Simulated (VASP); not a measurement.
# LiPb (R-3m) in VASP: further runs

The runs below take LiPb through single point, with PBEsol.

All numbers are computed with VASP 6.6.1; they aren't measurements. Logs are shortened: lines on timing, memory, paths and dates and some standing lists are left out, and cuts for length are marked.

### 1 The cell of the first run

Symmetry: R-3m, No. 166, trigonal system. The conventional cell has a = 5.265 Å, b = 5.265 Å, c = 5.553 Å, α = 90.00°, β = 90.00°, γ = 120.00°. Within 3.7 Å of Li (site symmetry -3m) lie 8 Pb at 2.78 to 3.18 Å and 6 Li at 3.56 Å. Pb (site symmetry -3m) has 8 Li at 2.78 to 3.18 Å and 6 Pb at 3.56 Å within 3.7 Å.

### 2 Single point, PBEsol

Input file INCAR:

```
SYSTEM = LiPb
  PREC = Accurate
  ENCUT = 520
  EDIFF = 1E-6
  ISMEAR = 0
  SIGMA = 0.15
  LREAL = .FALSE.
  LASPH = .TRUE.
  NELM = 60
  ALGO = Fast
  ISIF = 2
  LWAVE = .FALSE.
  LCHARG = .FALSE.
  GGA = PS
  NBANDS = 16
```

Input file KPOINTS:

```
regular mesh
0
G
  15 15 15
  0 0 0
```

Input file POSCAR:

```
LiPb
1.0
    2.6323064429      1.5197628334      1.8508690899
   -2.6323064429      1.5197628334      1.8508690899
    0.0000000000     -3.0395256668      1.8508690898
Li Pb
1 1
Direct
    0.5000000000      0.5000000000      0.5000000000
    0.0000000000      0.0000000000      0.0000000000
```

Potentials or basis: VASP PAW PBE potentials, release 64 (Li_sv, Pb_d).

Command:

```bash
cat potpaw_PBE.64/Li_sv/POTCAR potpaw_PBE.64/Pb_d/POTCAR > POTCAR
mpirun -np 1 vasp_std > vasp.out
```

OUTCAR:

```text
SYSTEM = LiPb
   PREC = Accurate
   ENCUT = 520
   EDIFF = 1E-6
   ISMEAR = 0
   LREAL = .FALSE.
   LASPH = .TRUE.
   NELM = 60
   ISIF = 2
   GGA = PS

 ion  position               nearest neighbor table
   1  0.500  0.500  0.500-   2 2.78   2 2.78   2 3.18   2 3.18   2 3.18   2 3.18   2 3.18   2 3.18

   2  0.000  0.000  0.000-   1 2.78   1 2.78   1 3.18   1 3.18   1 3.18   1 3.18   1 3.18   1 3.18

  LATTYP: Found a trigonal (rhomboedric) cell.
 ALAT       =     3.5587122203
 COS(alpha) =    -0.0942514981

  Lattice vectors:

 A1 = (   2.6323064429,   1.5197628334,   1.8508690899)
 A2 = (  -2.6323064429,   1.5197628334,   1.8508690899)
 A3 = (   0.0000000000,  -3.0395256668,   1.8508690898)

Analysis of symmetry for initial positions (statically):
=====================================================================
 Subroutine PRICEL returns:
 Original cell was already a primitive cell.

 Routine SETGRP: Setting up the symmetry group for a
 trigonal (rhombohedral) supercell.

 Subroutine GETGRP returns: Found 12 space group operations
 (whereof 12 operations were pure point group operations)
 out of a pool of 12 trial point group operations.

The static configuration has the point symmetry D_3d.

Analysis of symmetry for dynamics (positions and initial velocities):
=====================================================================
 Subroutine PRICEL returns:
 Original cell was already a primitive cell.

 Routine SETGRP: Setting up the symmetry group for a
 trigonal (rhombohedral) supercell.

 Subroutine GETGRP returns: Found 12 space group operations
 (whereof 12 operations were pure point group operations)
 out of a pool of 12 trial point group operations.

The dynamic configuration has the point symmetry D_3d.

 Subroutine INISYM returns: Found 12 space group operations
 (whereof 12 operations are pure point group operations),
 and found     1 'primitive' translations

----------------------------------------------------------------------------------------

                                     Primitive cell

  volume of cell :      44.4262

  direct lattice vectors                    reciprocal lattice vectors
     2.632306443  1.519762833  1.850869090     0.189947489  0.109666234  0.180095575
    -2.632306443  1.519762833  1.850869090    -0.189947489  0.109666234  0.180095575
     0.000000000 -3.039525667  1.850869090     0.000000000 -0.219332468  0.180095575

  length of vectors
     3.558712220  3.558712220  3.558712220     0.283797723  0.283797723  0.283797723

  position of ions in fractional coordinates (direct lattice)
     0.500000000  0.500000000  0.500000000
     0.000000000  0.000000000  0.000000000

  ion indices of the primitive-cell ions
   primitive index   ion index
                 1           1
                 2           2

----------------------------------------------------------------------------------------

 KPOINTS: regular mesh

Automatic generation of k-mesh.
 Grid dimensions read from file:
 generate k-points for:   15   15   15

 Generating k-lattice:

  Cartesian coordinates                     Fractional coordinates (reciprocal lattice)
     0.012663166  0.007311082  0.012006372     0.066666667  0.000000000  0.000000000
    -0.012663166  0.007311082  0.012006372     0.000000000  0.066666667  0.000000000
     0.000000000 -0.014622165  0.012006372     0.000000000  0.000000000  0.066666667

  Length of vectors
     0.018919848  0.018919848  0.018919848

  Shift w.r.t. Gamma in fractional coordinates (k-lattice)
     0.000000000  0.000000000  0.000000000

 Subroutine IBZKPT returns following result:
 ===========================================

 Found    344 irreducible k-points:

 Following reciprocal coordinates:
            Coordinates               Weight
  0.000000  0.000000  0.000000      1.000000
  0.066667  0.000000  0.000000      6.000000
  0.133333  0.000000  0.000000      6.000000
  0.200000  0.000000  0.000000      6.000000
  0.266667  0.000000  0.000000      6.000000
  0.333333  0.000000  0.000000      6.000000
[... 16 lines left out ...]
  0.133333  0.133333  0.000000      6.000000
  0.200000  0.133333 -0.000000     12.000000
 [... further k-points ...]
   k-points           NKPTS =    344   k-points in BZ     NKDIM =    344   number of bands    NBANDS=     16
   number of dos      NEDOS =    301   number of ions     NIONS =      2
   total plane-waves  NPLWV =  21952
   dimension x,y,z NGX =    28 NGY =   28 NGZ =   28
   dimension x,y,z NGXF=    56 NGYF=   56 NGZF=   56
   ions per type =               1   1
   NGX,Y,Z   is equivalent  to a cutoff of  13.08, 13.08, 13.08 a.u.
   NGXF,Y,Z  is equivalent  to a cutoff of  26.16, 26.16, 26.16 a.u.
 SYSTEM =  LiPb
   PREC   = accura    normal or accurate (medium, high low for compatibility)
   ISTART =      0    job   : 0-new  1-cont  2-samecut
   ICHARG =      2    charge: 1-file 2-atom 10-const
   ISPIN  =      1    spin polarized calculation?
   LNONCOLLINEAR =      F non collinear calculations
   LSORBIT =      F    spin-orbit coupling
   LASPH  =      T    aspherical Exc in radial PAW
   ENCUT  =  520.0 eV  38.22 Ry    6.18 a.u.   6.62  6.62  6.62*2*pi/ulx,y,z
   NELM   =     60;   NELMIN=  2; NELMDL= -5     # of ELM steps
   EDIFF  = 0.1E-05   stopping-criterion for ELM
   LREAL  =      F    real-space projection
   EDIFFG = 0.1E-04   stopping-criterion for IOM
   NSW    =      0    number of steps for IOM
   IBRION =     -1    ionic relax: 0-MD 1-quasi-New 2-CG
   NFREE  =      0    steps in history (QN), initial steepest desc. (CG)
   ISIF   =      2    stress and relaxation
   ISYM   =      2    0-nonsym 1-usesym 2-fastsym
   POTIM  = 0.5000    time-step for ionic-motion
   TEBEG  =    0.0;   TEEND  =   0.0 temperature during run
   PSTRESS=    0.0 pullay stress
   NELECT =      17.0000    total number of electrons
   NUPDOWN=      -1.0000    fix difference up-down
   EMIN   =  10.00;   EMAX   =-10.00  energy-range for DOS
   EFERMI =   0.00;   METHOD = LEGACY
   ISMEAR =     0;   SIGMA  =   0.15  broadening in eV -4-tet -1-fermi 0-gaus
   EFERMI_NEDOS =   21; number of points for ismear=-14 and -15
   IALGO  =     68    algorithm
   IMIX   =      4    mixing-type and parameters
     AMIX     =   0.40;   BMIX     =  1.00
     AMIX_MAG =   1.60;   BMIX_MAG =  1.00
  volume/ion in A,a.u.               =      22.21       149.90
  Fermi-wavevector in a.u.,A,eV,Ry     =   1.188533  2.246002 19.219749  1.412612
  Thomas-Fermi vector in A             =   2.324661
   LORBIT       =      0    0 simple, 1 ext, 2 COOP (PROOUT), +10 PAW based schemes
   GGA     = PS    functional components
   LHFCALC =     F    Hartree Fock is set to
   AEXX    =    0.0000 exact exchange contribution
   IVDW    =     0    specifies the selected vdW correction
   LEPSILON=     F    determine dielectric tensor
   LRPA    =     F    only Hartree local field effects (RPA)
 non-spin polarized calculation
 RMM-DIIS sequential band-by-band and
 Gauss-broadening in eV      SIGMA  =   0.15
  energy-cutoff  :      520.00
  volume of cell :       44.43
 maximum number of plane-waves:      1211
   NGX = 13   NGY = 13   NGZ = 13

 number of electron      17.0000018 magnetization

 Free energy of the ion-electron system (eV)
  ---------------------------------------------------
  ext. energy  EPLUGINS =         0.00000000
  ---------------------------------------------------
  free energy    TOTEN  =        -6.46788351 eV

  energy without entropy =       -6.45975240  energy(sigma->0) =       -6.46381795

 E-fermi :   5.2704     XC(G=0):  -9.5519

 val. band max:        5.2602848546   @ k =  -0.2000   0.2000   0.2000
 cond. band min:       5.2757957162   @ k =  -0.2667   0.3333   0.2667
 fundamental gap:      0.0155108617
 Fermi energy:         5.2703701691

 k-point     1 :       0.0000    0.0000    0.0000
  band No.  band energies     occupation
      1     -40.5584      2.00000
      2     -11.4629      2.00000
      3     -11.4629      2.00000
      4     -11.2593      2.00000
      5     -11.2260      2.00000
      6     -11.2260      2.00000
[... 8 lines left out ...]
     15      16.2848      0.00000
     16      19.0026      0.00000

 k-point     2 :       0.0667    0.0000    0.0000
  band No.  band energies     occupation
      1     -40.5583      2.00000
      2     -11.4624      2.00000
      3     -11.4540      2.00000
      4     -11.2613      2.00000
      5     -11.2289      2.00000
      6     -11.2270      2.00000
[... 8 lines left out ...]
     15      16.1597      0.00000
     16      18.6947      0.00000

 k-point     3 :       0.1333    0.0000    0.0000
  band No.  band energies     occupation
      1     -40.5582      2.00000
      2     -11.4610      2.00000
      3     -11.4289      2.00000
      4     -11.2677      2.00000
      5     -11.2370      2.00000
      6     -11.2289      2.00000
[... 8 lines left out ...]
     15      15.7408      0.00000
     16      18.3532      0.00000

 k-point     4 :       0.2000    0.0000    0.0000
  band No.  band energies     occupation
      1     -40.5580      2.00000
      2     -11.4590      2.00000
      3     -11.3925      2.00000
      4     -11.2782      2.00000
      5     -11.2488      2.00000
      6     -11.2304      2.00000
[... 8 lines left out ...]
     15      15.5175      0.00000
     16      18.2544      0.00000
[... 324 lines left out ...]
 k-point    22 :      -0.0667    0.0667    0.0000
  band No.  band energies     occupation
      1     -40.5583      2.00000
      2     -11.4578      2.00000
      3     -11.4489      2.00000
      4     -11.2629      2.00000
      5     -11.2313      2.00000
      6     -11.2291      2.00000
[... 8 lines left out ...]
     15      15.9145      0.00000
     16      18.3310      0.00000

 k-point    23 :       0.1333    0.1333    0.0000
  band No.  band energies     occupation
      1     -40.5580      2.00000
      2     -11.4432      2.00000
      3     -11.4110      2.00000
      4     -11.2764      2.00000
      5     -11.2422      2.00000
      6     -11.2371      2.00000
[... 8 lines left out ...]
     15      15.9647      0.00000
     16      17.1641      0.00000

 k-point    24 :       0.2000    0.1333   -0.0000
  band No.  band energies     occupation
      1     -40.5577      2.00000
      2     -11.4370      2.00000
      3     -11.3782      2.00000
      4     -11.2867      2.00000
      5     -11.2527      2.00000
      6     -11.2405      2.00000
[... 8 lines left out ...]
     15      15.9031      0.00000
     16      16.2339      0.00000

 [... further k-points ...]

------------------------ aborting loop because EDIFF is reached ----------------------------------------

  FORCE on cell =-STRESS in cart. coord.  units (eV):
  Direction    XX          YY          ZZ          XY          YZ          ZX
  --------------------------------------------------------------------------------------
  -------------------------------------------------------------------------------------
  Total       -0.7725388     -0.7725388      1.2105108      0.0000000     -0.0000000      0.0000000
  in kB      -27.8606777    -27.8606777     43.6556079      0.0000000     -0.0000000      0.0000000
  external PRESSURE =      -4.0219158 kB  Pullay stress =       0.0000000 kB

 VOLUME and BASIS-vectors are now :
 -----------------------------------------------------------------------------
  energy-cutoff  :      520.00
  volume of cell :       44.43
      direct lattice vectors                 reciprocal lattice vectors
     2.632306443  1.519762833  1.850869090     0.189947489  0.109666234  0.180095575
    -2.632306443  1.519762833  1.850869090    -0.189947489  0.109666234  0.180095575
     0.000000000 -3.039525667  1.850869090     0.000000000 -0.219332468  0.180095575

 POSITION                                       TOTAL-FORCE (eV/Angst)
 -----------------------------------------------------------------------------------
      0.00000      0.00000      2.77630         0.000000     -0.000000     -0.000000
      0.00000      0.00000      0.00000        -0.000000      0.000000      0.000000
 -----------------------------------------------------------------------------------
    total drift:                               -0.000000     -0.000000      0.000000

  FREE ENERGIE OF THE ION-ELECTRON SYSTEM (eV)
  ---------------------------------------------------
  free  energy   TOTEN  =        -6.4678835065 eV

  energy  without entropy=       -6.4597523998  energy(sigma->0) =       -6.46381795
```

Run time: 4 min. Hardware: 1 thread of Intel Xeon 6975P-C (Granite Rapids), shared host; peak memory 0.33 GiB.

Results:

```
Free energy            : -6.4679 eV
Band gap on the k mesh : zero (an odd number of electrons rules out a gap without spin polarisation)
```

Caveat: the cutoff is under 1.25 times the usual one of these potentials, so pressure, stress and relaxed cells hold a basis-set (Pulay) error; the PAW data sets were made with another functional, which shifts forces and pressure a little; spin-orbit coupling is left out, which moves the levels of the heavy elements.

### 3 Single point, PBEsol

Input file INCAR:

```
SYSTEM = LiPb
PREC     = Accurate       ! precision mode
ENCUT    = 520            ! plane-wave cutoff, eV
EDIFF    = 1E-6           ! SCF threshold, eV
ISMEAR   = 0              ! smearing method
SIGMA    = 0.15           ! smearing width, eV
LREAL    = .False.        ! projectors in reciprocal space
LASPH    = .True.         ! aspherical terms in the spheres
NELM     = 60             ! most SCF steps
ALGO     = Fast           ! electronic algorithm
ISIF     = 2              ! what is computed and relaxed
LWAVE    = .False.        ! write WAVECAR
LCHARG   = .False.        ! write CHGCAR
GGA      = PS             ! functional
NBANDS   = 16             ! bands
```

Input file KPOINTS:

```
regular mesh
0
Gamma
  15 15 15
  0 0 0
```

Input file POSCAR:

```
LiPb
1.0
    2.3464736052      1.3547371676      2.3292561428
   -2.3464736052      1.3547371676      2.3292561428
    0.0000000000     -2.7094743352      2.3292561428
Li Pb
1 1
Direct
    0.5000000000      0.5000000000      0.5000000000
    0.0000000000      0.0000000000      0.0000000000
```

Potentials or basis: VASP PAW PBE potentials, release 64 (Li_sv, Pb_d).

Command:

```bash
cat potpaw_PBE.64/Li_sv/POTCAR potpaw_PBE.64/Pb_d/POTCAR > POTCAR
mpirun -np 1 vasp_std > vasp.out
```

Wall time 4.1 min (1 thread of Intel Xeon 6975P-C (Granite Rapids), shared host); peak memory 0.33 GiB.

Results (log left out):

- Free energy: -6.4604 eV
- Band gap on the k mesh: zero (an odd number of electrons rules out a gap without spin polarisation)

Levels at points of the mesh, in eV from the Fermi level:
| k point | band 6 | band 7 | band 8 | band 9 | band 10 | band 11 |
| --- | --- | --- | --- | --- | --- | --- |
| (0.00, 0.00, 0.00) | -16.53 | -10.39 | 2.11 | 2.11 | 3.33 | 5.68 |

Caveat: the cutoff is under 1.25 times the usual one of these potentials, so pressure, stress and relaxed cells hold a basis-set (Pulay) error; the PAW data sets were made with another functional, which shifts forces and pressure a little; spin-orbit coupling is left out, which moves the levels of the heavy elements.

### 4 Single point, PBEsol

Input file INCAR:

```
SYSTEM = LiPb
PREC     = Accurate       ! precision mode
ENCUT    = 520            ! plane-wave cutoff, eV
EDIFF    = 1E-6           ! SCF threshold, eV
ISMEAR   = 0              ! smearing method
SIGMA    = 0.15           ! smearing width, eV
LREAL    = .FALSE.        ! projectors in reciprocal space
LASPH    = .TRUE.         ! aspherical terms in the spheres
NELM     = 60             ! most SCF steps
ALGO     = Fast           ! electronic algorithm
ISIF     = 2              ! what is computed and relaxed
LWAVE    = .FALSE.        ! write WAVECAR
LCHARG   = .TRUE.         ! write CHGCAR
GGA      = PS             ! functional
LELF     = .TRUE.         ! ELF
LVHAR    = .TRUE.       
NBANDS   = 16             ! bands
```

Input file KPOINTS:

```
Automatic mesh
0
G
  15 15 15
  0 0 0
```

Input file POSCAR:

```
LiPb
1.0
    2.5637764045      1.4801969972      1.9511394218
   -2.5637764045      1.4801969972      1.9511394218
    0.0000000000     -2.9603939945      1.9511394217
Li Pb
1 1
Direct
    0.5000000000      0.5000000000      0.5000000000
    0.0000000000      0.0000000000      0.0000000000
```

Command:

```bash
cat potpaw_PBE.64/Li_sv/POTCAR potpaw_PBE.64/Pb_d/POTCAR > POTCAR
mpirun -np 1 vasp_std > vasp.out
```

It took 4 min on 1 thread of Intel Xeon 6975P-C (Granite Rapids), shared host; peak memory 0.33 GiB.

The run converged. Its results:

```
Free energy            : -6.5378 eV
Band gap on the k mesh : zero (an odd number of electrons rules out a gap without spin polarisation)
```

Levels at points of the mesh, in eV from the Fermi level:
```
           k point  band 6  band 7  band 8  band 9  band 10  band 11  band 12  band 13
(0.00, 0.00, 0.00)  -16.51  -10.43    2.01    2.53     2.53     5.52     6.54     6.54
```

Caveat: the cutoff is under 1.25 times the usual one of these potentials, so pressure, stress and relaxed cells hold a basis-set (Pulay) error; the PAW data sets were made with another functional, which shifts forces and pressure a little; spin-orbit coupling is left out, which moves the levels of the heavy elements.

### 5 Single point, PBEsol

Input file INCAR:

```
ALGO = Fast
EDIFF = 1E-6
ENCUT = 520
GGA = PS
ISIF = 2
ISMEAR = 0
LASPH = True
LCHARG = True
LELF = True
LREAL = False
LVHAR = True
LWAVE = False
NBANDS = 16
NELM = 100
PREC = Accurate
SIGMA = 0.15
```

Input file KPOINTS:

```
k-points
0
Gamma
  15 15 15
```

Input file POSCAR:

```
LiPb
1.0
    2.4155267999      1.3946050481      2.1979857657
   -2.4155267999      1.3946050481      2.1979857657
    0.0000000000     -2.7892100963      2.1979857657
Li Pb
1 1
Direct
    0.5000000000      0.5000000000      0.5000000000
    0.0000000000      0.0000000000      0.0000000000
```

Command:

```bash
cat potpaw_PBE.64/Li_sv/POTCAR potpaw_PBE.64/Pb_d/POTCAR > POTCAR
mpirun -np 1 vasp_std > vasp.out
```

Run time: 4.1 min. Hardware: 1 thread of Intel Xeon 6975P-C (Granite Rapids), shared host; peak memory 0.33 GiB.

The run converged. Its results:

- Free energy: -6.5237 eV
- Band gap on the k mesh: zero (an odd number of electrons rules out a gap without spin polarisation)

Levels at points of the mesh, in eV from the Fermi level:
| k point | band 6 | band 7 | band 8 | band 9 | band 10 | band 11 | band 12 | band 13 |
| --- | --- | --- | --- | --- | --- | --- | --- | --- |
| (0.00, 0.00, 0.00) | -16.50 | -10.41 | 2.16 | 2.16 | 2.89 | 5.56 | 6.59 | 6.59 |

Caveat: the cutoff is under 1.25 times the usual one of these potentials, so pressure, stress and relaxed cells hold a basis-set (Pulay) error; the PAW data sets were made with another functional, which shifts forces and pressure a little; spin-orbit coupling is left out, which moves the levels of the heavy elements.

[end of part 1 of 2]

The gap in the log of VASP goes by the Fermi energy; the results here count the filled bands.